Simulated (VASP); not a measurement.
# Lattice of CaSb2 across functionals and dispersion corrections

Aim: relax CaSb2 with several functionals and dispersion schemes, and compare the cells. The levels: LDA, PBEsol, r2SCAN, r2SCAN + rVV10, PBEsol + D3(BJ) and AM05. LASPH is on for some levels and off for others; the table marks which. The start is a computed cell from the Materials Project.

Calculated with VASP 6.6.1; LDA; plane waves and PAW (Ca_sv, Sb), in the first sound run; inputs show where later runs differ.

Report form: the programs' logs are mostly left out.

## Step 1: The structure

Before any relaxation, the start is as follows. It takes space group P2_1/m (No. 11, monoclinic). The conventional cell has a = 4.697 Å, b = 4.271 Å, c = 9.001 Å, α = 90.00°, β = 103.03°, γ = 90.00°. Nearest to Ca lie 8 Sb at 3.28 to 3.46 Å. Sb has 4 Sb at 2.91 to 3.49 Å and 4 Ca at 3.30 to 3.46 Å nearest. Sb has 2 Sb at 2.96 Å and 4 Ca at 3.28 Å nearest. Farther neighbours are not listed.

As a file:

```cif
data_structure
_symmetry_space_group_name_H-M 'P 1'
_symmetry_Int_Tables_number 1
_cell_length_a 4.6967
_cell_length_b 4.2708
_cell_length_c 9.0010
_cell_angle_alpha 90.000
_cell_angle_beta 103.029
_cell_angle_gamma 90.000
_cell_volume 175.90
loop_
_atom_site_label
_atom_site_type_symbol
_atom_site_fract_x
_atom_site_fract_y
_atom_site_fract_z
_atom_site_occupancy
Ca1 Ca 0.40929 0.25000 0.28778 1
Ca2 Ca 0.59071 0.75000 0.71222 1
Sb3 Sb 0.80039 0.25000 0.01947 1
Sb4 Sb 0.19961 0.75000 0.98053 1
Sb5 Sb 0.04999 0.25000 0.61697 1
Sb6 Sb 0.95001 0.75000 0.38303 1
```

## Step 2: Relaxation with LDA

The start need not lie at this functional's minimum. ISIF = 3 frees volume, shape and positions, and EDIFFG sets the threshold on forces and stress at which the search stops. LDA, the lowest rung, knows the local density alone.

INCAR reads:

```
SYSTEM = CaSb2
PREC = Accurate
ENCUT = 520
EDIFF = 1E-06
NELM = 100
ISMEAR = -1
SIGMA = 0.05
LREAL = .FALSE.
ALGO = Normal
GGA = CA
NBANDS = 26
LORBIT = 11
LWAVE = .FALSE.
LCHARG = .FALSE.
KPAR = 4
IBRION = 2
NSW = 60
ISIF = 3
EDIFFG = -0.01
```

POSCAR reads:

```
CaSb2
1.0
    4.6967320623      0.0000000000      0.0000000000
    0.0000000000      4.2708039100      0.0000000000
   -2.0292980619      0.0000000000      8.7693030101
Ca Sb
2 4
Direct
    0.4092876500      0.2500000000      0.2877824600
    0.5907123500      0.7500000000      0.7122175400
    0.8003916700      0.2500000000      0.0194731400
    0.1996083300      0.7500000000      0.9805268600
    0.0499896000      0.2500000000      0.6169717100
    0.9500104000      0.7500000000      0.3830282900
```

KPOINTS reads:

```
Automatic mesh
0
Gamma
6 6 3
0 0 0
```

Potentials, in the order of the species: Ca_sv and Sb (PBE family, release 64).

On the command line:

```sh
$ mpirun -np 4 vasp_std
```

Wall time 9.3 min (4 MPI ranks of AMD EPYC 7R43, shared host); peak memory 1.2 GiB.

The k-mesh is coarse for a metal. The PAW data sets were made with PBE, though LDA sets exist; this is a small mismatch. After so large a change of volume the plane waves of the start cell no longer fit, so the final stress carries a basis-set error. The run keeps the 4 symmetry operations of its start, so it cannot find a distortion of lower symmetry.

Relaxation path (22 of 23):

```
step  energy less that of the first step (eV)  largest force (eV/Å)  pressure (GPa)  volume (Å³)
   1                                   0.0000                0.2573           -3.17       175.90
   2                                  -0.1352                0.5975            0.77       161.54
   3                                  -0.1379                0.5568            0.23       163.17
   4                                  -0.1798                0.3559            0.21       161.69
   5                                  -0.2138                0.2507            0.56       157.64
   6                                  -0.2153                0.2253            0.47       158.27
   7                                  -0.2308                0.1425           -0.42       160.34
   8                                  -0.2317                0.1250           -0.66       160.94
   9                                  -0.2430                0.0791           -0.31       159.68
  10                                  -0.2461                0.0685            0.05       158.55
  11                                  -0.2461                0.0681            0.03       158.60
  13                                  -0.2486                0.0648            0.01       158.45
  14                                  -0.2497                0.0412           -0.02       158.46
  15                                  -0.2501                0.0417           -0.07       158.48
  16                                  -0.2509                0.0399            0.07       158.04
  17                                  -0.2511                0.0419            0.19       157.71
  18                                  -0.2516                0.0387            0.14       157.84
  19                                  -0.2524                0.0287           -0.01       158.25
  20                                  -0.2524                0.0273           -0.04       158.31
  21                                  -0.2527                0.0182           -0.02       158.28
  22                                  -0.2530                0.0135            0.04       158.19
  23                                  -0.2530                0.0076           -0.02       158.38
```

```
     cell as run  before   after   change
           a (Å)   4.697   4.493   -4.3 %
           b (Å)   4.271   4.254   -0.4 %
           c (Å)   9.001   8.586   -4.6 %
           β (°)  103.03  105.18   +2.1 %
volume (Å³/atom)   29.32   26.40  -10.0 %
```

The atoms that moved most (Å, as changes of fractional coordinates times the final cell):

```
atom      dx     dy      dz  length
 Sb4   0.187  0.000   0.056   0.195
 Sb3  -0.187  0.000  -0.056   0.195
 Ca2   0.073  0.000  -0.065   0.098
 Ca1  -0.073  0.000   0.065   0.098
 Sb5   0.048  0.000   0.059   0.076
 Sb6  -0.048  0.000  -0.059   0.076
```

Final coordinates:

```xyz
6
Lattice="4.4924 0.0000 -0.0837 0.0000 4.2541 0.0000 -2.0940 0.0000 8.3263" Properties=species:S:1:pos:R:3 pbc="T T T"
Ca    1.1626    1.0635    2.4274
Ca    1.2358    3.1906    5.8152
Sb    3.3681    1.0635    0.0392
Sb   -0.9698    3.1906    8.2034
Sb   -1.0195    1.0635    5.1916
Sb    3.4178    3.1906    3.0510
```

This step gave:

- electrons: 40
- bands: 26
- irreducible k-points: 40
- symmetry operations: 4
- free energy (TOTEN): -28.03 eV
- energy at zero smearing: -28.02 eV
- Fermi energy: 6.806 eV
- pressure: -0.02115 GPa
- metallic: yes
- SCF cycles over all ionic steps: 149

It ends with a largest force of 0.008 eV/Å and a pressure of -0.02 GPa.

## Step 3: Relaxation with PBEsol

This step: PBEsol; plane waves and PAW (Ca_sv, Sb) (VASP 6.6.1).

PBEsol restores the gradient expansion of exchange and is tuned for the cells of solids.

INCAR: that of step 2 with these lines changed.

```diff
@@ -9,3 +9,3 @@
 ALGO = Normal
-GGA = CA
+GGA = PS
 NBANDS = 26
```

POSCAR is that of step 2.

KPOINTS is that of step 2.

On the command line:

```sh
$ mpirun -np 4 vasp_std
```

The job ended after 12 min (4 MPI ranks; peak memory 1.4 GiB; 49 min of CPU time).

The PAW data sets were made with PBE, which is usual practice but a small mismatch for other functionals.

Step by step (22 of 24):

```
step  energy less that of the first step (eV)  largest force (eV/Å)  pressure (GPa)  volume (Å³)
   1                                   0.0000                0.3165           -1.80       175.90
   2                                  -0.0597                0.4278            0.23       167.63
   3                                  -0.0600                0.4349            0.40       167.01
   4                                  -0.0895                0.2548            0.28       165.99
   5                                  -0.1116                0.1743            0.21       163.81
   6                                  -0.1221                0.1207           -0.19       164.80
   8                                  -0.1312                0.0702           -0.22       164.48
   9                                  -0.1324                0.0684            0.04       163.60
  10                                  -0.1336                0.0564            0.04       163.55
  11                                  -0.1346                0.0580            0.03       163.45
  12                                  -0.1354                0.0387           -0.04       163.58
  13                                  -0.1357                0.0434           -0.19       163.86
  14                                  -0.1358                0.0330           -0.14       163.77
  15                                  -0.1363                0.0350           -0.02       163.36
  16                                  -0.1365                0.0388            0.08       163.01
  17                                  -0.1370                0.0371            0.08       163.00
  19                                  -0.1384                0.0377            0.10       162.90
  20                                  -0.1386                0.0221            0.09       162.93
  21                                  -0.1388                0.0120           -0.18       163.79
  22                                  -0.1390                0.0106           -0.07       163.44
  23                                  -0.1391                0.0129            0.02       163.17
  24                                  -0.1392                0.0090           -0.01       163.23
```

```
     cell as run  before   after  change
           a (Å)   4.697   4.554  -3.0 %
           b (Å)   4.271   4.275  +0.1 %
           c (Å)   9.001   8.685  -3.5 %
           β (°)  103.03  105.14  +2.0 %
volume (Å³/atom)   29.32   27.21  -7.2 %
```

The atoms that moved most (Å, as changes of fractional coordinates times the final cell):

```
atom      dx     dy      dz  length
 Sb4   0.183  0.000   0.055   0.191
 Sb3  -0.183  0.000  -0.055   0.191
 Ca2   0.070  0.000  -0.064   0.095
 Ca1  -0.070  0.000   0.064   0.095
 Sb5   0.045  0.000   0.054   0.070
 Sb6  -0.045  0.000  -0.054   0.070
```

Final coordinates:

```xyz
6
Lattice="4.5534 0.0000 -0.0820 0.0000 4.2753 0.0000 -2.1168 0.0000 8.4231" Properties=species:S:1:pos:R:3 pbc="T T T"
Ca    1.1843    1.0688    2.4541
Ca    1.2523    3.2065    5.8870
Sb    3.4201    1.0688    0.0439
Sb   -0.9835    3.2065    8.2973
Sb   -1.0337    1.0688    5.2464
Sb    3.4703    3.2065    3.0948
```

This step gave:

```
free energy (TOTEN)             : -26.48 eV
energy at zero smearing         : -26.48 eV
Fermi energy                    : 6.659 eV
pressure                        : -0.006199 GPa
SCF cycles over all ionic steps : 163
```

It ends at 27.21 Å³/atom, -7.2 % from the start, with -0.01 GPa left.

## Step 4: Relaxation with r2SCAN

This step: r2SCAN; plane waves and PAW (Ca_sv, Sb) (VASP 6.6.1).

r2SCAN adds the kinetic-energy density, costs more than a GGA and is run with LASPH.

INCAR: that of step 3 with these lines changed.

```diff
@@ -9,3 +9,4 @@
 ALGO = Normal
-GGA = PS
+METAGGA = R2SCAN
+LASPH = .TRUE.
 NBANDS = 26
```

POSCAR is that of step 3.

KPOINTS is that of step 3.

On the command line:

```sh
$ mpirun -np 4 vasp_std
```

Wall time 21 min (4 MPI ranks); peak memory 1.5 GiB; 84 min of CPU time.

Step by step:

```
step  energy less that of the first step (eV)  largest force (eV/Å)  pressure (GPa)  volume (Å³)
   1                                   0.0000                0.1446           -0.09       175.90
   2                                  -0.0025                0.1193           -0.02       175.47
   3                                  -0.0047                0.0775            0.16       174.48
   4                                  -0.0065                0.0595            0.04       174.70
   5                                  -0.0080                0.0566           -0.19       175.16
   6                                  -0.0092                0.0413           -0.02       174.50
   7                                  -0.0093                0.0358            0.04       174.23
   8                                  -0.0097                0.0250            0.03       174.27
   9                                  -0.0101                0.0147            0.01       174.35
  10                                  -0.0101                0.0122            0.00       174.44
  11                                  -0.0102                0.0097           -0.02       174.56
```

```
     cell as run  before   after  change
           a (Å)   4.697   4.678  -0.4 %
           b (Å)   4.271   4.237  -0.8 %
           c (Å)   9.001   9.077  +0.8 %
           β (°)  103.03  104.00  +0.9 %
volume (Å³/atom)   29.32   29.09  -0.8 %
```

The atoms that moved most (Å, as changes of fractional coordinates times the final cell):

```
atom      dx     dy      dz  length
 Sb4   0.053  0.000   0.031   0.061
 Sb3  -0.053  0.000  -0.031   0.061
 Ca1  -0.004  0.000  -0.013   0.014
 Ca2   0.004  0.000   0.013   0.014
 Sb6   0.008  0.000   0.008   0.011
 Sb5  -0.008  0.000  -0.008   0.011
```

Final coordinates:

```
Ca Sb
1.0
     4.67806    0.00000   -0.04657
     0.00000    4.23656    0.00000
    -2.10767    0.00000    8.82872
Ca Sb
2 4
Direct
  0.40773 0.25000 0.28630
  0.59227 0.75000 0.71370
  0.78754 0.25000 0.01591
  0.21246 0.75000 0.98409
  0.04796 0.25000 0.61607
  0.95204 0.75000 0.38393
```

It ends at 29.09 Å³/atom, -0.8 % from the start, with -0.02 GPa left.

## Step 5: Relaxation with r2SCAN + rVV10

This step: r2SCAN with rVV10; plane waves and PAW (Ca_sv, Sb) (VASP 6.6.1).

LUSE_VDW switches on a nonlocal correlation term for dispersion.

INCAR: that of step 4 with these lines changed.

```diff
@@ -10,2 +10,6 @@
 METAGGA = R2SCAN
+LUSE_VDW = .TRUE.
+IVDW_NL = 2
+BPARAM = 11.95
+CPARAM = 0.0093
 LASPH = .TRUE.
```

POSCAR is that of step 4.

KPOINTS is that of step 4.

On the command line:

```sh
$ mpirun -np 4 vasp_std
```

Elapsed: 40 min, on 4 MPI ranks; peak memory 2.6 GiB.

The run was stopped at its time limit, by a STOPCAR file.

By then 12 ionic steps had been finished.

More ranks or a longer limit would be the way on, or going on from the last geometry.

## Step 6: Relaxation with PBEsol + D3(BJ)

This step: PBEsol with D3(BJ); plane waves and PAW (Ca_sv, Sb) (VASP 6.6.1).

A dispersion term adds the long-range attraction that semilocal functionals lack. D3 with Becke-Johnson damping keeps a finite attraction at short range.

INCAR: that of step 5 with these lines changed.

```diff
@@ -9,8 +9,4 @@
 ALGO = Normal
-METAGGA = R2SCAN
-LUSE_VDW = .TRUE.
-IVDW_NL = 2
-BPARAM = 11.95
-CPARAM = 0.0093
-LASPH = .TRUE.
+GGA = PS
+IVDW = 12
 NBANDS = 26
```

POSCAR is that of step 5.

KPOINTS is that of step 5.

On the command line:

```sh
$ mpirun -np 4 vasp_std
```

The job ended after 9.2 min (4 MPI ranks; peak memory 1.5 GiB; 37 min of CPU time).

It ends at 25.57 Å³/atom, -12.8 % from the start, with 0.01 GPa left.

## Step 7: Relaxation with AM05

This step: AM05; plane waves and PAW (Ca_sv, Sb) (VASP 6.6.1).

AM05 is built from the electron gas and the surface model, and does well on lattice constants.

INCAR: that of step 6 with these lines changed.

```diff
@@ -9,4 +9,3 @@
 ALGO = Normal
-GGA = PS
-IVDW = 12
+GGA = AM
 NBANDS = 26
```

POSCAR is that of step 6.

KPOINTS is that of step 6.

On the command line:

```sh
$ mpirun -np 4 vasp_std
```

The job ended after 11 min (4 MPI ranks; peak memory 1.5 GiB; 43 min of CPU time).

It ends at 27.24 Å³/atom, -7.1 % from the start, with 0.01 GPa left.

## Step 8: The cells as a table

This step: relaxed cells at several levels; plane waves and PAW (VASP 6.6.1).

No new run; the numbers come from the runs before.

Cost is the wall time of each run times its ranks; LASPH differs between rows, which moves results and costs too. Results by level, by row:

```
          level  volume (Å³/atom)  change from the start (%)  cost (core minutes)  LASPH
            LDA              26.4                        -10                 37.3    off
         PBEsol             27.21                       -7.2                 48.9    off
         r2SCAN             29.09                       -0.8                 83.8     on
PBEsol + D3(BJ)             25.57                      -12.8                 36.7    off
           AM05             27.24                       -7.1                 43.4    off
```

## Step 9: Summary of results

| Property | Result |
| --- | --- |
| volume, LDA | 26.40 Å³/atom |
| volume, PBEsol | 27.21 Å³/atom |
| volume, r2SCAN | 29.09 Å³/atom |
| volume, PBEsol + D3(BJ) | 25.57 Å³/atom |
| volume, AM05 | 27.24 Å³/atom |

What this shows: For CaSb2 the levels give volumes between 25.57 Å³/atom (PBEsol + D3(BJ)) and 29.09 Å³/atom (r2SCAN), a spread of 13.8 %, while the cost of the finished runs spans a factor of 2.3. The costs hold the number of ionic steps as well as the price of the functional. Within 0.02 Å the relaxed cells fall into different space groups: Cmcm and P2_1/m. The k-sampling is coarse for a metal, so the Fermi level, pressures and the shape of the cell carry errors. LASPH is on for some levels and off for others, so differences between them are not the functional's alone. Not obtained: r2SCAN + rVV10, because the run hit its time limit. Each is a single relaxation on the plane waves of the start cell, so larger changes of volume carry a basis-set error that was not tested here. Zero-point and thermal expansion are not included.

[Lines on the potential files, build, host, timing and source positions are cut from VASP's logs without a mark.]

[Logs are printed without paths, hosts, clocks, repeated set-up lines and the standing remarks that a program may print on its own settings, such as how far it seeks lower states.]

[Hosts, paths, dates, database ids (printed as entryN), source tags and the programs' standing remarks are cut or masked in the printed files.]

[A measured line is paired with the nearest computed mode of its activity, which favours agreement.]

[In band tables of VASP the shares of atoms and orbitals are scaled to a sum of 1 inside the atoms' spheres.]
